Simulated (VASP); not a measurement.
# LaPd3S4 (Pm-3n) in VASP: single point with PBEsol

Aim: the single point of LaPd3S4 with PBEsol.

Everything below comes from runs of VASP 6.6.1. Logs are shortened: lines on timing, memory, paths and dates and some standing lists are left out, and cuts for length are marked.

### 1 The cell of the first run

The structure is cubic, space group Pm-3n (No. 223). The conventional cell has a = 6.681 Å, b = 6.681 Å, c = 6.681 Å, α = 90.00°, β = 90.00°, γ = 90.00°. La (site symmetry m-3) has 8 S at 2.89 Å and 12 Pd at 3.74 Å within 3.8 Å. Pd (site symmetry -4m2) has 4 S at 2.36 Å within 3.1 Å. S (site symmetry 32) has 3 Pd at 2.36 Å and 2 La at 2.89 Å within 3.1 Å.

### 2 Single point, PBEsol

Contents of INCAR:

```
SYSTEM = LaPd3S4
  PREC = Accurate
  ENCUT = 520
  EDIFF = 1E-6
  ISMEAR = 0
  SIGMA = 0.1
  LREAL = Auto
  LASPH = .TRUE.
  NELM = 100
  ALGO = Normal
  ISIF = 2
  LWAVE = .FALSE.
  LCHARG = .FALSE.
  GGA = PS
  NBANDS = 79
```

Contents of KPOINTS:

```
regular mesh
0
G
  6 6 6
  0 0 0
```

Contents of POSCAR:

```
LaPd3S4
1.0
    6.6814328856      0.0000000000      0.0000000000
    0.0000000000      6.6814328856      0.0000000000
    0.0000000000      0.0000000000      6.6814328856
La Pd S
2 6 8
Direct
    0.5000000000      0.5000000000      0.5000000000
    0.0000000000      0.0000000000      0.0000000000
    0.7500000000      0.0000000000      0.5000000000
    0.5000000000      0.7500000000      0.0000000000
    0.0000000000      0.5000000000      0.7500000000
    0.0000000000      0.5000000000      0.2500000000
    0.2500000000      0.0000000000      0.5000000000
    0.5000000000      0.2500000000      0.0000000000
    0.7500000000      0.2500000000      0.2500000000
    0.2500000000      0.2500000000      0.7500000000
    0.2500000000      0.7500000000      0.2500000000
    0.7500000000      0.7500000000      0.7500000000
    0.2500000000      0.7500000000      0.7500000000
    0.7500000000      0.7500000000      0.2500000000
    0.2500000000      0.2500000000      0.2500000000
    0.7500000000      0.2500000000      0.7500000000
```

Potentials or basis: VASP PAW PBE potentials, release 64 (La, Pd, S).

Launch:

```bash
$ cat potpaw_PBE.64/La/POTCAR potpaw_PBE.64/Pd/POTCAR potpaw_PBE.64/S/POTCAR > POTCAR
$ mpirun -np 1 vasp_std > vasp.out
```

OUTCAR:

```text
SYSTEM = LaPd3S4
   PREC = Accurate
   ENCUT = 520
   EDIFF = 1E-6
   ISMEAR = 0
   LREAL = Auto
   LASPH = .TRUE.
   NELM = 100
   ISIF = 2
   GGA = PS

 ion  position               nearest neighbor table
   1  0.500  0.500  0.500-   9 2.89  10 2.89  11 2.89  12 2.89  13 2.89  14 2.89  15 2.89  16 2.89

   2  0.000  0.000  0.000-   9 2.89  10 2.89  11 2.89  12 2.89  13 2.89  14 2.89  15 2.89  16 2.89

   3  0.750  0.000  0.500-   9 2.36  12 2.36  14 2.36  16 2.36   7 3.34   7 3.34
   4  0.500  0.750  0.000-  11 2.36  12 2.36  13 2.36  14 2.36   8 3.34   8 3.34
   5  0.000  0.500  0.750-  10 2.36  12 2.36  13 2.36  16 2.36   6 3.34   6 3.34
   6  0.000  0.500  0.250-   9 2.36  11 2.36  14 2.36  15 2.36   5 3.34   5 3.34
   7  0.250  0.000  0.500-  10 2.36  11 2.36  13 2.36  15 2.36   3 3.34   3 3.34
   8  0.500  0.250  0.000-   9 2.36  10 2.36  15 2.36  16 2.36   4 3.34   4 3.34
   9  0.750  0.250  0.250-   3 2.36   6 2.36   8 2.36   2 2.89   1 2.89
  10  0.250  0.250  0.750-   5 2.36   7 2.36   8 2.36   2 2.89   1 2.89
  11  0.250  0.750  0.250-   4 2.36   6 2.36   7 2.36   2 2.89   1 2.89
  12  0.750  0.750  0.750-   3 2.36   4 2.36   5 2.36   2 2.89   1 2.89
  13  0.250  0.750  0.750-   4 2.36   5 2.36   7 2.36   2 2.89   1 2.89
  14  0.750  0.750  0.250-   3 2.36   4 2.36   6 2.36   2 2.89   1 2.89
  15  0.250  0.250  0.250-   6 2.36   7 2.36   8 2.36   2 2.89   1 2.89
  16  0.750  0.250  0.750-   3 2.36   5 2.36   8 2.36   2 2.89   1 2.89

  LATTYP: Found a simple cubic cell.
 ALAT       =     6.6814328856

  Lattice vectors:

 A1 = (   6.6814328856,   0.0000000000,   0.0000000000)
 A2 = (   0.0000000000,   6.6814328856,   0.0000000000)
 A3 = (   0.0000000000,   0.0000000000,   6.6814328856)

Analysis of symmetry for initial positions (statically):
=====================================================================
 Subroutine PRICEL returns:
 Original cell was already a primitive cell.

 Routine SETGRP: Setting up the symmetry group for a
 simple cubic supercell.

 Subroutine GETGRP returns: Found 48 space group operations
 (whereof 24 operations were pure point group operations)
 out of a pool of 48 trial point group operations.

The static configuration has the point symmetry T_h .
 The point group associated with its full space group is O_h .

Analysis of symmetry for dynamics (positions and initial velocities):
=====================================================================
 Subroutine PRICEL returns:
 Original cell was already a primitive cell.

 Routine SETGRP: Setting up the symmetry group for a
 simple cubic supercell.

 Subroutine GETGRP returns: Found 48 space group operations
 (whereof 24 operations were pure point group operations)
 out of a pool of 48 trial point group operations.

The dynamic configuration has the point symmetry T_h .
 The point group associated with its full space group is O_h .

 Subroutine INISYM returns: Found 48 space group operations
 (whereof 24 operations are pure point group operations),
 and found     1 'primitive' translations

----------------------------------------------------------------------------------------

                                     Primitive cell

  volume of cell :     298.2695

  direct lattice vectors                    reciprocal lattice vectors
     6.681432886  0.000000000  0.000000000     0.149668494  0.000000000  0.000000000
     0.000000000  6.681432886  0.000000000     0.000000000  0.149668494  0.000000000
     0.000000000  0.000000000  6.681432886     0.000000000  0.000000000  0.149668494

  length of vectors
     6.681432886  6.681432886  6.681432886     0.149668494  0.149668494  0.149668494

  position of ions in fractional coordinates (direct lattice)
     0.500000000  0.500000000  0.500000000
     0.000000000  0.000000000  0.000000000
     0.750000000  0.000000000  0.500000000
     0.500000000  0.750000000  0.000000000
     0.000000000  0.500000000  0.750000000
     0.000000000  0.500000000  0.250000000
[... 8 lines left out ...]
     0.250000000  0.250000000  0.250000000
     0.750000000  0.250000000  0.750000000

  ion indices of the primitive-cell ions
   primitive index   ion index
                 1           1
                 2           2
                 3           3
                 4           4
                 5           5
                 6           6
[... 8 lines left out ...]
                15          15
                16          16

----------------------------------------------------------------------------------------

 KPOINTS: regular mesh

Automatic generation of k-mesh.
 Grid dimensions read from file:
 generate k-points for:    6    6    6

 Generating k-lattice:

  Cartesian coordinates                     Fractional coordinates (reciprocal lattice)
     0.024944749  0.000000000  0.000000000     0.166666667  0.000000000  0.000000000
     0.000000000  0.024944749  0.000000000     0.000000000  0.166666667  0.000000000
     0.000000000  0.000000000  0.024944749     0.000000000  0.000000000  0.166666667

  Length of vectors
     0.024944749  0.024944749  0.024944749

  Shift w.r.t. Gamma in fractional coordinates (k-lattice)
     0.000000000  0.000000000  0.000000000

 Subroutine IBZKPT returns following result:
 ===========================================

 Found     20 irreducible k-points:

 Following reciprocal coordinates:
            Coordinates               Weight
  0.000000  0.000000  0.000000      1.000000
  0.166667  0.000000  0.000000      6.000000
  0.333333  0.000000  0.000000      6.000000
  0.500000  0.000000  0.000000      3.000000
  0.166667  0.166667  0.000000     12.000000
  0.333333  0.166667  0.000000     24.000000
[... 12 lines left out ...]
  0.500000  0.500000  0.333333      6.000000
  0.500000  0.500000  0.500000      1.000000
   k-points           NKPTS =     20   k-points in BZ     NKDIM =     20   number of bands    NBANDS=     79
   number of dos      NEDOS =    301   number of ions     NIONS =     16
   total plane-waves  NPLWV = 125000
   dimension x,y,z NGX =    50 NGY =   50 NGZ =   50
   dimension x,y,z NGXF=   100 NGYF=  100 NGZF=  100
   ions per type =               2   6   8
   NGX,Y,Z   is equivalent  to a cutoff of  12.44, 12.44, 12.44 a.u.
   NGXF,Y,Z  is equivalent  to a cutoff of  24.88, 24.88, 24.88 a.u.
 SYSTEM =  LaPd3S4
   PREC   = accura    normal or accurate (medium, high low for compatibility)
   ISTART =      0    job   : 0-new  1-cont  2-samecut
   ICHARG =      2    charge: 1-file 2-atom 10-const
   ISPIN  =      1    spin polarized calculation?
   LNONCOLLINEAR =      F non collinear calculations
   LSORBIT =      F    spin-orbit coupling
   LASPH  =      T    aspherical Exc in radial PAW
   ENCUT  =  520.0 eV  38.22 Ry    6.18 a.u.  12.42 12.42 12.42*2*pi/ulx,y,z
   NELM   =    100;   NELMIN=  2; NELMDL= -5     # of ELM steps
   EDIFF  = 0.1E-05   stopping-criterion for ELM
   LREAL  =      T    real-space projection
   EDIFFG = 0.1E-04   stopping-criterion for IOM
   NSW    =      0    number of steps for IOM
   IBRION =     -1    ionic relax: 0-MD 1-quasi-New 2-CG
   NFREE  =      0    steps in history (QN), initial steepest desc. (CG)
   ISIF   =      2    stress and relaxation
   ISYM   =      2    0-nonsym 1-usesym 2-fastsym
   POTIM  = 0.5000    time-step for ionic-motion
   TEBEG  =    0.0;   TEEND  =   0.0 temperature during run
   PSTRESS=    0.0 pullay stress
   NELECT =     130.0000    total number of electrons
   NUPDOWN=      -1.0000    fix difference up-down
   EMIN   =  10.00;   EMAX   =-10.00  energy-range for DOS
   EFERMI =   0.00;   METHOD = LEGACY
   ISMEAR =     0;   SIGMA  =   0.10  broadening in eV -4-tet -1-fermi 0-gaus
   EFERMI_NEDOS =   21; number of points for ismear=-14 and -15
   IALGO  =     38    algorithm
   IMIX   =      4    mixing-type and parameters
     AMIX     =   0.40;   BMIX     =  1.00
     AMIX_MAG =   1.60;   BMIX_MAG =  1.00
  volume/ion in A,a.u.               =      18.64       125.80
  Fermi-wavevector in a.u.,A,eV,Ry     =   1.241232  2.345589 20.961913  1.540657
  Thomas-Fermi vector in A             =   2.375639
   LORBIT       =      0    0 simple, 1 ext, 2 COOP (PROOUT), +10 PAW based schemes
   GGA     = PS    functional components
   LHFCALC =     F    Hartree Fock is set to
   AEXX    =    0.0000 exact exchange contribution
   IVDW    =     0    specifies the selected vdW correction
   LEPSILON=     F    determine dielectric tensor
   LRPA    =     F    only Hartree local field effects (RPA)
 non-spin polarized calculation
 Gauss-broadening in eV      SIGMA  =   0.10
  energy-cutoff  :      520.00
  volume of cell :      298.27
 maximum number of plane-waves:      8121
 NGX is ok and might be reduce to    50
   NGX = 25   NGY = 25   NGZ = 25

 number of electron     129.9999933 magnetization

 Free energy of the ion-electron system (eV)
  ---------------------------------------------------
  ext. energy  EPLUGINS =         0.00000000
  ---------------------------------------------------
  free energy    TOTEN  =       -97.95391812 eV

  energy without entropy =      -97.92366034  energy(sigma->0) =      -97.93878923

 E-fermi :   7.9178     XC(G=0): -11.1381

 val. band max:        7.9011993414   @ k =   0.5000   0.3333   0.1667
 cond. band min:       7.9624358817   @ k =   0.3333   0.3333   0.3333
 fundamental gap:      0.0612365403
 Fermi energy:         7.9178003186

 k-point     1 :       0.0000    0.0000    0.0000
  band No.  band energies     occupation
      1     -24.2344      2.00000
      2     -24.2301      2.00000
      3      -8.6313      2.00000
      4      -8.6313      2.00000
      5      -8.6313      2.00000
      6      -8.2464      2.00000
[... 69 lines left out ...]
     76      10.5502      0.00000
     77      10.6201      0.00000

 k-point     2 :       0.1667    0.0000    0.0000
  band No.  band energies     occupation
      1     -24.2341      2.00000
      2     -24.2304      2.00000
      3      -8.6189      2.00000
      4      -8.6072      2.00000
      5      -8.6072      2.00000
      6      -8.2959      2.00000
[... 69 lines left out ...]
     76      10.5825      0.00000
     77      10.6480      0.00000
[... 1358 lines left out ...]
     76      10.7337      0.00000
     77      10.7758      0.00000

 k-point    20 :       0.5000    0.5000    0.5000
  band No.  band energies     occupation
      1     -24.2320      2.00000
      2     -24.2320      2.00000
      3      -8.4710      2.00000
      4      -8.4710      2.00000
      5      -8.4710      2.00000
      6      -8.4710      2.00000
[... 69 lines left out ...]
     76      10.7245      0.00000
     77      10.7969      0.00000
 [bands above 77 left out]

------------------------ aborting loop because EDIFF is reached ----------------------------------------

  FORCE on cell =-STRESS in cart. coord.  units (eV):
  Direction    XX          YY          ZZ          XY          YZ          ZX
  --------------------------------------------------------------------------------------
  -------------------------------------------------------------------------------------
  Total       -0.0817382     -0.0817382     -0.0817382     -0.0000000      0.0000000      0.0000000
  in kB       -0.4390630     -0.4390630     -0.4390630     -0.0000000      0.0000000      0.0000000
  external PRESSURE =      -0.4390630 kB  Pullay stress =       0.0000000 kB

 VOLUME and BASIS-vectors are now :
 -----------------------------------------------------------------------------
  energy-cutoff  :      520.00
  volume of cell :      298.27
      direct lattice vectors                 reciprocal lattice vectors
     6.681432886  0.000000000  0.000000000     0.149668494  0.000000000  0.000000000
     0.000000000  6.681432886  0.000000000     0.000000000  0.149668494  0.000000000
     0.000000000  0.000000000  6.681432886     0.000000000  0.000000000  0.149668494

 POSITION                                       TOTAL-FORCE (eV/Angst)
 -----------------------------------------------------------------------------------
      3.34072      3.34072      3.34072        -0.000000     -0.000000      0.000000
      0.00000      0.00000      0.00000        -0.000000     -0.000000      0.000000
      5.01107      0.00000      3.34072         0.000000      0.000000     -0.000000
      3.34072      5.01107      0.00000         0.000000     -0.000000      0.000000
      0.00000      3.34072      5.01107         0.000000      0.000000     -0.000000
      0.00000      3.34072      1.67036        -0.000000     -0.000000      0.000000
[... 8 lines left out ...]
      1.67036      1.67036      1.67036        -0.000000      0.000000      0.000000
      5.01107      1.67036      5.01107        -0.000000     -0.000000     -0.000000
 -----------------------------------------------------------------------------------
    total drift:                                0.000000     -0.000000     -0.000000

  FREE ENERGIE OF THE ION-ELECTRON SYSTEM (eV)
  ---------------------------------------------------
  free  energy   TOTEN  =       -97.9539181232 eV

  energy  without entropy=      -97.9236603393  energy(sigma->0) =      -97.93878923
```

It took 30 min on 1 thread of Intel Xeon 8259CL, shared host; peak memory 0.54 GiB.

What came out:

| Quantity | Value |
| --- | --- |
| Free energy | -97.9539 eV |
| Pressure | 0.0 GPa |
| Band gap on the k mesh | zero (bands 65 and 66 overlap by 0.41 eV) |

Caveat: the PAW data sets were made with another functional, which shifts forces and pressure a little; spin-orbit coupling is left out, which moves the levels of the heavy elements.

The gap in the log of VASP goes by the Fermi energy; the results here count the filled bands.